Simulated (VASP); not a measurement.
# SrSbPt (P-6m2) in VASP: single point with r2SCAN

Aim: the single point of SrSbPt with r2SCAN.

All numbers are computed with VASP 6.6.1; they aren't measurements. Logs are shortened: lines on timing, memory, paths and dates and some standing lists are left out, and cuts for length are marked.

## Step 1: The cell of the first run

It takes space group P-6m2 (No. 187, hexagonal). The conventional cell has a = 4.507 Å, b = 4.507 Å, c = 4.640 Å, α = 90.00°, β = 90.00°, γ = 120.00°. Sr (site symmetry -6m2) has 6 Sb at 3.49 Å and 6 Pt at 3.49 Å and 8 Sr at 4.51 to 4.64 Å within 4.7 Å. Sb (site symmetry -6m2) has 3 Pt at 2.60 Å and 6 Sr at 3.49 Å within 3.5 Å. Pt (site symmetry -6m2) has 3 Sb at 2.60 Å and 6 Sr at 3.49 Å within 3.5 Å.

## Step 2: Single point, r2SCAN

POSCAR

```
SrSbPt
1.0
    4.5071700000      0.0000000000      0.0000000000
   -2.2535900000      3.9033300000      0.0000000000
    0.0000000000      0.0000000000      4.6399800000
Sr Sb Pt
1 1 1
Direct
    0.0000000000      0.0000000000      0.0000000000
    0.6666666667      0.3333333333      0.5000000000
    0.3333333333      0.6666666667      0.5000000000
```

INCAR.step1

```
PREC = Accurate
ENCUT = 550
ISMEAR = 1
SIGMA = 0.3
LREAL = False
LASPH = True
NELM = 120
NBANDS = 20
GGA = PE
ALGO = Normal
EDIFF = 1E-5
LWAVE = True
LCHARG = False
GGA_COMPAT = False
```

INCAR.step2

```
PREC = Accurate
ENCUT = 550
EDIFF = 1E-6
ISMEAR = 1
SIGMA = 0.3
LREAL = False
LASPH = True
NELM = 120
ALGO = Normal
ISIF = 2
LWAVE = False
LCHARG = False
METAGGA = R2SCAN
LMIXTAU = True
NBANDS = 20
ISTART = 1
GGA_COMPAT = False
```

KPOINTS

```
regular mesh
0
Gamma
  4 4 3
```

Potentials or basis: VASP PAW PBE potentials, release 64 (Sr_sv, Sb, Pt).

On the command line:

```console
$ cat potpaw_PBE.64/Sr_sv/POTCAR potpaw_PBE.64/Sb/POTCAR potpaw_PBE.64/Pt/POTCAR > POTCAR
$ cp INCAR.step1 INCAR
$ mpirun -np 1 vasp_std > vasp.out
$ cp INCAR.step2 INCAR
$ mpirun -np 1 vasp_std > vasp.out
```

OUTCAR:

```text
PREC = Accurate
   ENCUT = 550
   EDIFF = 1E-6
   ISMEAR = 1
   LREAL = False
   LASPH = True
   NELM = 120
   ISIF = 2
   METAGGA = R2SCAN
   ISTART = 1

 ion  position               nearest neighbor table
   1  0.000  0.000  0.000-   2 3.49   2 3.49   3 3.49   3 3.49   2 3.49   3 3.49   2 3.49   3 3.49
                             2 3.49   2 3.49   3 3.49   3 3.49
   2  0.667  0.333  0.500-   3 2.60   3 2.60   3 2.60   1 3.49   1 3.49   1 3.49   1 3.49   1 3.49
                             1 3.49
   3  0.333  0.667  0.500-   2 2.60   2 2.60   2 2.60   1 3.49   1 3.49   1 3.49   1 3.49   1 3.49
                             1 3.49

  LATTYP: Found a hexagonal cell.
 ALAT       =     4.5071700000
 C/A-ratio  =     1.0294663836

  Lattice vectors:

 A1 = (   4.5071700000,   0.0000000000,   0.0000000000)
 A2 = (  -2.2535900000,   3.9033300000,   0.0000000000)
 A3 = (   0.0000000000,   0.0000000000,   4.6399800000)

Analysis of symmetry for initial positions (statically):
=====================================================================
 Subroutine PRICEL returns:
 Original cell was already a primitive cell.

 Routine SETGRP: Setting up the symmetry group for a
 hexagonal supercell.

 Subroutine GETGRP returns: Found 12 space group operations
 (whereof 12 operations were pure point group operations)
 out of a pool of 24 trial point group operations.

The static configuration has the point symmetry D_3h.

Analysis of symmetry for dynamics (positions and initial velocities):
=====================================================================
 Subroutine PRICEL returns:
 Original cell was already a primitive cell.

 Routine SETGRP: Setting up the symmetry group for a
 hexagonal supercell.

 Subroutine GETGRP returns: Found 12 space group operations
 (whereof 12 operations were pure point group operations)
 out of a pool of 24 trial point group operations.

The dynamic configuration has the point symmetry D_3h.

 Subroutine INISYM returns: Found 12 space group operations
 (whereof 12 operations are pure point group operations),
 and found     1 'primitive' translations

----------------------------------------------------------------------------------------

                                     Primitive cell

  volume of cell :      81.6310

  direct lattice vectors                    reciprocal lattice vectors
     4.507170000  0.000000000  0.000000000     0.221868711  0.128096038  0.000000000
    -2.253590000  3.903330000  0.000000000     0.000000000  0.256191508  0.000000000
     0.000000000  0.000000000  4.639980000     0.000000000  0.000000000  0.215518170

  length of vectors
     4.507170000  4.507177939  4.639980000     0.256191960  0.256191508  0.215518170

  position of ions in fractional coordinates (direct lattice)
     0.000000000  0.000000000  0.000000000
     0.666666667  0.333333333  0.500000000
     0.333333333  0.666666667  0.500000000

  ion indices of the primitive-cell ions
   primitive index   ion index
                 1           1
                 2           2
                 3           3

----------------------------------------------------------------------------------------

 KPOINTS: regular mesh

Automatic generation of k-mesh.
 Grid dimensions read from file:
 generate k-points for:    4    4    3

 Generating k-lattice:

  Cartesian coordinates                     Fractional coordinates (reciprocal lattice)
     0.055467178  0.032024010  0.000000000     0.250000000  0.000000000  0.000000000
     0.000000000  0.064047877  0.000000000     0.000000000  0.250000000  0.000000000
     0.000000000  0.000000000  0.071839390     0.000000000  0.000000000  0.333333333

  Length of vectors
     0.064047990  0.064047877  0.071839390

  Shift w.r.t. Gamma in fractional coordinates (k-lattice)
     0.000000000  0.000000000  0.000000000

 Subroutine IBZKPT returns following result:
 ===========================================

 Found      8 irreducible k-points:

 Following reciprocal coordinates:
            Coordinates               Weight
  0.000000  0.000000  0.000000      1.000000
  0.250000 -0.000000  0.000000      6.000000
  0.500000 -0.000000  0.000000      3.000000
  0.250000  0.250000  0.000000      6.000000
  0.000000  0.000000  0.333333      2.000000
  0.250000 -0.000000  0.333333     12.000000
  0.500000 -0.000000  0.333333      6.000000
  0.250000  0.250000  0.333333     12.000000
   k-points           NKPTS =      8   k-points in BZ     NKDIM =      8   number of bands    NBANDS=     20
   number of dos      NEDOS =    301   number of ions     NIONS =      3
   total plane-waves  NPLWV =  46656
   dimension x,y,z NGX =    36 NGY =   36 NGZ =   36
   dimension x,y,z NGXF=    72 NGYF=   72 NGZF=   72
   ions per type =               1   1   1
   NGX,Y,Z   is equivalent  to a cutoff of  13.28, 13.28, 12.90 a.u.
   NGXF,Y,Z  is equivalent  to a cutoff of  26.56, 26.56, 25.80 a.u.
 SYSTEM =  unknown system
   PREC   = accura    normal or accurate (medium, high low for compatibility)
   ISTART =      1    job   : 0-new  1-cont  2-samecut
   ICHARG =      0    charge: 1-file 2-atom 10-const
   ISPIN  =      1    spin polarized calculation?
   LNONCOLLINEAR =      F non collinear calculations
   LSORBIT =      F    spin-orbit coupling
   LASPH  =      T    aspherical Exc in radial PAW
   ENCUT  =  550.0 eV  40.42 Ry    6.36 a.u.   8.62  8.62  8.87*2*pi/ulx,y,z
   NELM   =    120;   NELMIN=  2; NELMDL=  0     # of ELM steps
   EDIFF  = 0.1E-05   stopping-criterion for ELM
   LREAL  =      F    real-space projection
   EDIFFG = 0.1E-04   stopping-criterion for IOM
   NSW    =      0    number of steps for IOM
   IBRION =     -1    ionic relax: 0-MD 1-quasi-New 2-CG
   NFREE  =      0    steps in history (QN), initial steepest desc. (CG)
   ISIF   =      2    stress and relaxation
   ISYM   =      2    0-nonsym 1-usesym 2-fastsym
   POTIM  = 0.5000    time-step for ionic-motion
   TEBEG  =    0.0;   TEEND  =   0.0 temperature during run
   PSTRESS=    0.0 pullay stress
   NELECT =      25.0000    total number of electrons
   NUPDOWN=      -1.0000    fix difference up-down
   EMIN   =  10.00;   EMAX   =-10.00  energy-range for DOS
   EFERMI =   0.00;   METHOD = LEGACY
   ISMEAR =     1;   SIGMA  =   0.30  broadening in eV -4-tet -1-fermi 0-gaus
   EFERMI_NEDOS =   21; number of points for ismear=-14 and -15
   IALGO  =     38    algorithm
   IMIX   =      4    mixing-type and parameters
     AMIX     =   0.40;   BMIX     =  1.00
     AMIX_MAG =   1.60;   BMIX_MAG =  1.00
  volume/ion in A,a.u.               =      27.21       183.62
  Fermi-wavevector in a.u.,A,eV,Ry     =   1.103493  2.085300 16.567782  1.217698
  Thomas-Fermi vector in A             =   2.239952
   LORBIT       =      0    0 simple, 1 ext, 2 COOP (PROOUT), +10 PAW based schemes
   METAGGA = R2SCAN    functional components
   LHFCALC =     F    Hartree Fock is set to
   AEXX    =    0.0000 exact exchange contribution
   IVDW    =     0    specifies the selected vdW correction
   LEPSILON=     F    determine dielectric tensor
   LRPA    =     F    only Hartree local field effects (RPA)
 non-spin polarized calculation
 Methfessel and Paxton  Order N= 1 SIGMA  =   0.30
  energy-cutoff  :      550.00
  volume of cell :       81.63
 maximum number of plane-waves:      2435
 NGX is ok and might be reduce to    36
   NGX = 17   NGY = 17   NGZ = 17

 number of electron      25.0000002 magnetization

 Free energy of the ion-electron system (eV)
  ---------------------------------------------------
  ext. energy  EPLUGINS =         0.00000000
  ---------------------------------------------------
  free energy    TOTEN  =       -95.57624496 eV

  energy without entropy =      -95.54071149  energy(sigma->0) =      -95.56440047

 E-fermi :   5.6872     XC(G=0): -10.4100

 val. band max:        5.6275518778   @ k =   0.5000  -0.0000   0.0000
 cond. band min:       5.7199171223   @ k =   0.2500  -0.0000   0.3333
 fundamental gap:      0.0923652445
 Fermi energy:         5.6872023084

 k-point     1 :       0.0000    0.0000    0.0000
  band No.  band energies     occupation
      1     -31.2256      2.00000
      2     -12.6039      2.00000
      3     -12.6030      2.00000
      4     -12.6030      2.00000
      5      -5.4389      2.00000
      6       0.8054      2.00000
[... 12 lines left out ...]
     19      11.1939     -0.00000
     20      11.1939     -0.00000

 k-point     2 :       0.2500   -0.0000    0.0000
  band No.  band energies     occupation
      1     -31.2231      2.00000
      2     -12.6637      2.00000
      3     -12.6149      2.00000
      4     -12.5955      2.00000
      5      -4.9283      2.00000
      6       0.3620      2.00000
[... 12 lines left out ...]
     19      10.7044     -0.00000
     20      12.2179      0.00000

 k-point     3 :       0.5000   -0.0000    0.0000
  band No.  band energies     occupation
      1     -31.2205      2.00000
      2     -12.7217      2.00000
      3     -12.6268      2.00000
      4     -12.5869      2.00000
      5      -4.2857      2.00000
      6      -0.0421      2.00000
[... 12 lines left out ...]
     19      11.1191     -0.00000
     20      12.0500      0.00000

 k-point     4 :       0.2500    0.2500    0.0000
  band No.  band energies     occupation
      1     -31.2205      2.00000
      2     -12.6987      2.00000
      3     -12.6499      2.00000
      4     -12.5869      2.00000
      5      -4.3120      2.00000
      6       0.1669      2.00000
[... 12 lines left out ...]
     19      12.1571      0.00000
     20      12.9846      0.00000

 k-point     5 :       0.0000    0.0000    0.3333
  band No.  band energies     occupation
      1     -31.2241      2.00000
      2     -12.6783      2.00000
      3     -12.5983      2.00000
      4     -12.5983      2.00000
      5      -5.0873      2.00000
      6       0.7675      2.00000
[... 12 lines left out ...]
     19      10.1405     -0.00000
     20      11.3761     -0.00000

 k-point     6 :       0.2500   -0.0000    0.3333
  band No.  band energies     occupation
      1     -31.2217      2.00000
      2     -12.6601      2.00000
      3     -12.6464      2.00000
      4     -12.6102      2.00000
      5      -4.7185      2.00000
      6       0.5369      2.00000
[... 12 lines left out ...]
     19      11.6156     -0.00000
     20      12.2722      0.00000

 k-point     7 :       0.5000   -0.0000    0.3333
  band No.  band energies     occupation
      1     -31.2193      2.00000
      2     -12.7027      2.00000
      3     -12.6332      2.00000
      4     -12.6220      2.00000
      5      -4.2535      2.00000
      6       0.2709      2.00000
[... 12 lines left out ...]
     19      12.0554      0.00000
     20      12.1020      0.00000

 k-point     8 :       0.2500    0.2500    0.3333
  band No.  band energies     occupation
      1     -31.2193      2.00000
      2     -12.6836      2.00000
      3     -12.6417      2.00000
      4     -12.6332      2.00000
      5      -4.2483      2.00000
      6       0.2746      2.00000
[... 12 lines left out ...]
     19      11.9599      0.00000
     20      12.4663      0.00000

------------------------ aborting loop because EDIFF is reached ----------------------------------------

  FORCE on cell =-STRESS in cart. coord.  units (eV):
  Direction    XX          YY          ZZ          XY          YZ          ZX
  --------------------------------------------------------------------------------------
  -------------------------------------------------------------------------------------
  Total        0.2000641      0.2000648     -0.1811101     -0.0000003     -0.0000000      0.0000000
  in kB        3.9266712      3.9266839     -3.5546586     -0.0000050     -0.0000000      0.0000000
  external PRESSURE =       1.4328988 kB  Pullay stress =       0.0000000 kB

 VOLUME and BASIS-vectors are now :
 -----------------------------------------------------------------------------
  energy-cutoff  :      550.00
  volume of cell :       81.63
      direct lattice vectors                 reciprocal lattice vectors
     4.507170000  0.000000000  0.000000000     0.221868711  0.128096038  0.000000000
    -2.253590000  3.903330000  0.000000000     0.000000000  0.256191508  0.000000000
     0.000000000  0.000000000  4.639980000     0.000000000  0.000000000  0.215518170

 POSITION                                       TOTAL-FORCE (eV/Angst)
 -----------------------------------------------------------------------------------
      0.00000      0.00000      0.00000         0.000000     -0.000000      0.000000
      2.25358      1.30111      2.31999         0.000000      0.000000      0.000000
     -0.00000      2.60222      2.31999        -0.000000     -0.000000      0.000000
 -----------------------------------------------------------------------------------
    total drift:                                0.000055      0.000069     -0.000000

  FREE ENERGIE OF THE ION-ELECTRON SYSTEM (eV)
  ---------------------------------------------------
  free  energy   TOTEN  =       -95.5762449619 eV

  energy  without entropy=      -95.5407114853  energy(sigma->0) =      -95.56440047
```

It used 51 s of CPU time on 1 thread of Intel(R) Xeon(R) Processor (Emerald Rapids) (shared host).

Results:

- Free energy: -95.5762 eV
- Pressure: 0.1 GPa
- Band gap on the k mesh: zero (an odd number of electrons rules out a gap without spin polarisation)

Stress tensor (GPa, compression positive):
```
 0.39  0.00  0.00
 0.00  0.39  0.00
 0.00  0.00 -0.36
```

Levels at points of the mesh, in eV from the Fermi level:
```csv
k point,band 8,band 9,band 10,band 11,band 12,band 13,band 14,band 15,band 16,band 17
"(0.00, 0.00, 0.00)",-3.33,-2.85,-2.85,-1.44,1.06,1.07,1.07,2.46,4.67,4.67
"(0.50, 0.00, 0.00)",-3.73,-3.20,-3.01,-2.97,-0.98,-0.06,1.72,3.77,4.08,4.88
```

Caveat: the k points lie up to 0.45 Å⁻¹ apart, too coarse for converged energies and pressures of a metal; the PAW data sets were made with another functional, which shifts forces and pressure a little; spin-orbit coupling is left out, which moves the levels of the heavy elements.

The gap in the log of VASP goes by the Fermi energy; the results here count the filled bands.